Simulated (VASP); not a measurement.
# SiTe2 (P-3m1) in VASP: notebook

Runs on SiTe2. Level: r2SCAN. Tasks: single point.

Everything below comes from runs of VASP 6.6.1. Logs are shortened: lines on timing, memory, paths and dates and some standing lists are left out, and cuts for length are marked.

### Step 1. The cell of the first run

The structure is trigonal, space group P-3m1 (No. 164). The conventional cell has a = 3.723 Å, b = 3.723 Å, c = 6.935 Å, α = 90.00°, β = 90.00°, γ = 120.00°. Within 3.5 Å of Si (site symmetry -3m) lie 6 Te at 2.66 Å. Te (site symmetry 3m) has 3 Si at 2.66 Å within 3.5 Å.

### Step 2. Single point, r2SCAN

Contents of POSCAR:

```
SiTe2
1.0
    3.7228876186      0.0000000000      0.0000000000
   -1.8614438093      3.2241156780      0.0000000000
    0.0000000000      0.0000000000      6.9345743080
Si Te
1 2
Direct
    0.0000000000      0.0000000000      0.0000000000
    0.3333333333      0.6666666667      0.7734080000
    0.6666666667      0.3333333333      0.2265920000
```

Contents of INCAR.step1:

```
  PREC = Accurate
  ENCUT = 550
  ISMEAR = -1
  SIGMA = 0.05
  LREAL = False
  LASPH = True
  NELM = 120
  NBANDS = 15
  GGA = PE
  ALGO = Normal
  EDIFF = 1E-5
  LWAVE = True
  LCHARG = False
  GGA_COMPAT = False
```

Contents of INCAR.step2:

```
  PREC = Accurate
  ENCUT = 550
  EDIFF = 1E-6
  ISMEAR = -1
  SIGMA = 0.05
  LREAL = False
  LASPH = True
  NELM = 120
  ALGO = Normal
  ISIF = 2
  LWAVE = False
  LCHARG = True
  METAGGA = R2SCAN
  LMIXTAU = True
  LELF = True
  LVHAR = True
  NBANDS = 15
  ISTART = 1
  GGA_COMPAT = False
```

Contents of KPOINTS:

```
regular mesh
0
Gamma
  5 5 3
```

Potentials or basis: VASP PAW PBE potentials, release 64 (Si, Te).

Launch:

```sh
> cat potpaw_PBE.64/Si/POTCAR potpaw_PBE.64/Te/POTCAR > POTCAR
> cp INCAR.step1 INCAR
> mpirun -np 1 vasp_std > vasp.out
> cp INCAR.step2 INCAR
> mpirun -np 1 vasp_std > vasp.out
```

OUTCAR:

```text
PREC = Accurate
   ENCUT = 550
   EDIFF = 1E-6
   ISMEAR = -1
   LREAL = False
   LASPH = True
   NELM = 120
   ISIF = 2
   METAGGA = R2SCAN
   ISTART = 1

 ion  position               nearest neighbor table
   1  0.000  0.000  0.000-   2 2.66   3 2.66   3 2.66   2 2.66   3 2.66   2 2.66
   2  0.333  0.667  0.773-   1 2.66   1 2.66   1 2.66
   3  0.667  0.333  0.227-   1 2.66   1 2.66   1 2.66

  LATTYP: Found a hexagonal cell.
 ALAT       =     3.7228876186
 C/A-ratio  =     1.8626869834

  Lattice vectors:

 A1 = (   3.7228876186,   0.0000000000,   0.0000000000)
 A2 = (  -1.8614438093,   3.2241156780,   0.0000000000)
 A3 = (   0.0000000000,   0.0000000000,   6.9345743080)

Analysis of symmetry for initial positions (statically):
=====================================================================
 Subroutine PRICEL returns:
 Original cell was already a primitive cell.

 Routine SETGRP: Setting up the symmetry group for a
 hexagonal supercell.

 Subroutine GETGRP returns: Found 12 space group operations
 (whereof 12 operations were pure point group operations)
 out of a pool of 24 trial point group operations.

The static configuration has the point symmetry D_3d.

Analysis of symmetry for dynamics (positions and initial velocities):
=====================================================================
 Subroutine PRICEL returns:
 Original cell was already a primitive cell.

 Routine SETGRP: Setting up the symmetry group for a
 hexagonal supercell.

 Subroutine GETGRP returns: Found 12 space group operations
 (whereof 12 operations were pure point group operations)
 out of a pool of 24 trial point group operations.

The dynamic configuration has the point symmetry D_3d.

 Subroutine INISYM returns: Found 12 space group operations
 (whereof 12 operations are pure point group operations),
 and found     1 'primitive' translations

----------------------------------------------------------------------------------------

                                     Primitive cell

  volume of cell :      83.2358

  direct lattice vectors                    reciprocal lattice vectors
     3.722887619  0.000000000  0.000000000     0.268608699  0.155081284  0.000000000
    -1.861443809  3.224115678  0.000000000     0.000000000  0.310162569  0.000000000
     0.000000000  0.000000000  6.934574308     0.000000000  0.000000000  0.144204958

  length of vectors
     3.722887619  3.722887987  6.934574308     0.310162599  0.310162569  0.144204958

  position of ions in fractional coordinates (direct lattice)
     0.000000000  0.000000000  0.000000000
     0.333333333  0.666666667  0.773408000
     0.666666667  0.333333333  0.226592000

  ion indices of the primitive-cell ions
   primitive index   ion index
                 1           1
                 2           2
                 3           3

----------------------------------------------------------------------------------------

 KPOINTS: regular mesh

Automatic generation of k-mesh.
 Grid dimensions read from file:
 generate k-points for:    5    5    3

 Generating k-lattice:

  Cartesian coordinates                     Fractional coordinates (reciprocal lattice)
     0.053721740  0.031016257  0.000000000     0.200000000  0.000000000  0.000000000
     0.000000000  0.062032514  0.000000000     0.000000000  0.200000000  0.000000000
     0.000000000  0.000000000  0.048068319     0.000000000  0.000000000  0.333333333

  Length of vectors
     0.062032520  0.062032514  0.048068319

  Shift w.r.t. Gamma in fractional coordinates (k-lattice)
     0.000000000  0.000000000  0.000000000

 Subroutine IBZKPT returns following result:
 ===========================================

 Found     12 irreducible k-points:

 Following reciprocal coordinates:
            Coordinates               Weight
  0.000000  0.000000  0.000000      1.000000
  0.200000  0.000000  0.000000      6.000000
  0.400000  0.000000  0.000000      6.000000
  0.200000  0.200000  0.000000      6.000000
  0.400000  0.200000  0.000000      6.000000
  0.000000  0.000000  0.333333      2.000000
  0.200000  0.000000  0.333333      6.000000
  0.000000  0.200000  0.333333      6.000000
  0.400000  0.000000  0.333333      6.000000
  0.000000  0.400000  0.333333      6.000000
  0.200000  0.200000  0.333333     12.000000
  0.400000  0.200000  0.333333     12.000000
   k-points           NKPTS =     12   k-points in BZ     NKDIM =     12   number of bands    NBANDS=     15
   number of dos      NEDOS =    301   number of ions     NIONS =      3
   total plane-waves  NPLWV =  42336
   dimension x,y,z NGX =    28 NGY =   28 NGZ =   54
   dimension x,y,z NGXF=    56 NGYF=   56 NGZF=  108
   ions per type =               1   2
   NGX,Y,Z   is equivalent  to a cutoff of  12.50, 12.50, 12.95 a.u.
   NGXF,Y,Z  is equivalent  to a cutoff of  25.01, 25.01, 25.89 a.u.
 SYSTEM =  unknown system
   PREC   = accura    normal or accurate (medium, high low for compatibility)
   ISTART =      1    job   : 0-new  1-cont  2-samecut
   ICHARG =      0    charge: 1-file 2-atom 10-const
   ISPIN  =      1    spin polarized calculation?
   LNONCOLLINEAR =      F non collinear calculations
   LSORBIT =      F    spin-orbit coupling
   LASPH  =      T    aspherical Exc in radial PAW
   ENCUT  =  550.0 eV  40.42 Ry    6.36 a.u.   7.12  7.12 13.26*2*pi/ulx,y,z
   NELM   =    120;   NELMIN=  2; NELMDL=  0     # of ELM steps
   EDIFF  = 0.1E-05   stopping-criterion for ELM
   LREAL  =      F    real-space projection
[... 7 lines left out ...]
   TEBEG  =    0.0;   TEEND  =   0.0 temperature during run
   PSTRESS=    0.0 pullay stress
   NELECT =      16.0000    total number of electrons
   NUPDOWN=      -1.0000    fix difference up-down
   EMIN   =  10.00;   EMAX   =-10.00  energy-range for DOS
   EFERMI =   0.00;   METHOD = LEGACY
   ISMEAR =    -1;   SIGMA  =   0.05  broadening in eV -4-tet -1-fermi 0-gaus
   EFERMI_NEDOS =   21; number of points for ismear=-14 and -15
   IALGO  =     38    algorithm
   IMIX   =      4    mixing-type and parameters
     AMIX     =   0.40;   BMIX     =  1.00
     AMIX_MAG =   1.60;   BMIX_MAG =  1.00
  volume/ion in A,a.u.               =      27.75       187.23
  Fermi-wavevector in a.u.,A,eV,Ry     =   0.944810  1.785433 12.145470  0.892667
  Thomas-Fermi vector in A             =   2.072651
   LORBIT       =      0    0 simple, 1 ext, 2 COOP (PROOUT), +10 PAW based schemes
   METAGGA = R2SCAN    functional components
   LHFCALC =     F    Hartree Fock is set to
   AEXX    =    0.0000 exact exchange contribution
   IVDW    =     0    specifies the selected vdW correction
   LEPSILON=     F    determine dielectric tensor
   LRPA    =     F    only Hartree local field effects (RPA)
 non-spin polarized calculation
  energy-cutoff  :      550.00
  volume of cell :       83.24
 maximum number of plane-waves:      2454
   NGX = 15   NGY = 15   NGZ = 27

 number of electron      15.9999999 magnetization

 Free energy of the ion-electron system (eV)
  ---------------------------------------------------
  ext. energy  EPLUGINS =         0.00000000
  ---------------------------------------------------
  free energy    TOTEN  =       -59.35788985 eV

  energy without entropy =      -59.33392762  energy(sigma->0) =      -59.34590874

 E-fermi :   6.1162     XC(G=0):  -9.6984

 val. band max:        6.1053104911   @ k =   0.2000   0.0000   0.3333
 cond. band min:       6.1590682569   @ k =   0.0000   0.2000   0.3333
 fundamental gap:      0.0537577658
 Fermi energy:         6.1161880321

 k-point     1 :       0.0000    0.0000    0.0000
  band No.  band energies     occupation
      1      -8.4371      2.00000
      2      -6.1047      2.00000
      3      -0.6852      2.00000
      4       5.0166      2.00000
      5       5.3499      2.00000
      6       5.3499      2.00000
      7       5.9637      1.90950
      8       5.9637      1.90950
      9       7.8053      0.00000
     10       9.7716      0.00000
     11       9.7716      0.00000
     12       9.8411      0.00000
     13      11.3064      0.00000
     14      13.1107      0.00000
     15      13.1107      0.00000

 k-point     2 :       0.2000    0.0000    0.0000
  band No.  band energies     occupation
      1      -7.8947      2.00000
      2      -5.7102      2.00000
      3      -0.4776      2.00000
      4       2.1669      2.00000
      5       3.8689      2.00000
      6       4.0035      2.00000
      7       5.2115      2.00000
      8       6.2220      0.21505
      9       7.7972      0.00000
     10      10.0134      0.00000
     11      10.3411      0.00000
     12      11.0783      0.00000
     13      11.5107      0.00000
     14      12.8953      0.00000
     15      14.0772      0.00000

 k-point     3 :       0.4000    0.0000    0.0000
  band No.  band energies     occupation
      1      -6.4094      2.00000
      2      -5.1169      2.00000
      3      -1.7774      2.00000
      4       0.5733      2.00000
      5       2.2903      2.00000
      6       2.9959      2.00000
      7       4.6467      2.00000
      8       5.6444      1.99984
      9       6.1598      0.58957
     10       9.5215      0.00000
     11      10.3802      0.00000
     12      10.8070      0.00000
     13      11.9632      0.00000
     14      13.9924      0.00000
     15      15.4425      0.00000
[... 127 lines left out ...]
 k-point    11 :       0.2000    0.2000    0.3333
  band No.  band energies     occupation
      1      -6.8196      2.00000
      2      -5.2344      2.00000
      3      -1.0763      2.00000
      4       1.0412      2.00000
      5       1.9814      2.00000
      6       3.1992      2.00000
      7       4.0507      2.00000
      8       5.1598      2.00000
      9       7.9801      0.00000
     10       9.4140      0.00000
     11      10.8522      0.00000
     12      11.9140      0.00000
     13      11.9291      0.00000
     14      12.6749      0.00000
     15      14.5395      0.00000

 k-point    12 :       0.4000    0.2000    0.3333
  band No.  band energies     occupation
      1      -5.4096      2.00000
      2      -5.1441      2.00000
      3      -2.4509      2.00000
      4       0.4563      2.00000
      5       1.3515      2.00000
      6       2.3503      2.00000
      7       4.4442      2.00000
      8       4.8470      2.00000
      9       7.1772      0.00000
     10       9.8719      0.00000
     11      10.0894      0.00000
     12      11.3573      0.00000
     13      11.8776      0.00000
     14      13.7977      0.00000
     15      15.4980      0.00000

------------------------ aborting loop because EDIFF is reached ----------------------------------------

  FORCE on cell =-STRESS in cart. coord.  units (eV):
  Direction    XX          YY          ZZ          XY          YZ          ZX
  --------------------------------------------------------------------------------------
  -------------------------------------------------------------------------------------
  Total        2.1070830      2.1070835      2.2599709     -0.0000000      0.0000000     -0.0000000
  in kB       40.5584989     40.5585096     43.5013840     -0.0000000      0.0000000     -0.0000000
  external PRESSURE =      41.5394642 kB  Pullay stress =       0.0000000 kB

 VOLUME and BASIS-vectors are now :
 -----------------------------------------------------------------------------
  energy-cutoff  :      550.00
  volume of cell :       83.24
      direct lattice vectors                 reciprocal lattice vectors
     3.722887619  0.000000000  0.000000000     0.268608699  0.155081284  0.000000000
    -1.861443809  3.224115678  0.000000000     0.000000000  0.310162569  0.000000000
     0.000000000  0.000000000  6.934574308     0.000000000  0.000000000  0.144204958

 POSITION                                       TOTAL-FORCE (eV/Angst)
 -----------------------------------------------------------------------------------
      0.00000      0.00000      0.00000         0.000000      0.000000      0.000000
     -0.00000      2.14941      5.36326        -0.000000     -0.000000     -0.667790
      1.86144      1.07471      1.57132         0.000000      0.000000      0.667790
 -----------------------------------------------------------------------------------
    total drift:                                0.000000      0.000000      0.000000

  FREE ENERGIE OF THE ION-ELECTRON SYSTEM (eV)
  ---------------------------------------------------
  free  energy   TOTEN  =       -59.3578898457 eV

  energy  without entropy=      -59.3339276247  energy(sigma->0) =      -59.34590874
```

It took 1.9 min on 1 thread of AMD EPYC (Zen 3), shared host; peak memory 0.19 GiB.

What came out:

```yaml
Free_energy: -59.3579 eV
Pressure: 4.2 GPa
Largest_force: 0.668 eV/Å
Band_gap_on_the_k_mesh: zero (bands 8 and 9 overlap by 0.42 eV)
```

Forces in eV/Å, atoms in the order of the input:
```
Si   0.000  0.000  0.000
Te   0.000  0.000 -0.668
Te   0.000  0.000  0.668
```

Levels at points of the mesh, in eV from the Fermi level:
| k point | band 6 | band 7 | band 8 | band 9 | band 10 | band 11 |
| --- | --- | --- | --- | --- | --- | --- |
| (0.00, 0.00, 0.00) | -0.77 | -0.15 | -0.15 | 1.69 | 3.66 | 3.66 |

Caveat: the k points lie up to 0.39 Å⁻¹ apart; semilocal functionals underestimate gaps, and a narrow one can read as zero; the PAW data sets were made with another functional, which shifts forces and pressure a little; spin-orbit coupling is left out, which moves the levels of the heavy elements.

[end of part 1 of 2]

The gap in the log of VASP goes by the Fermi energy; the results here count the filled bands.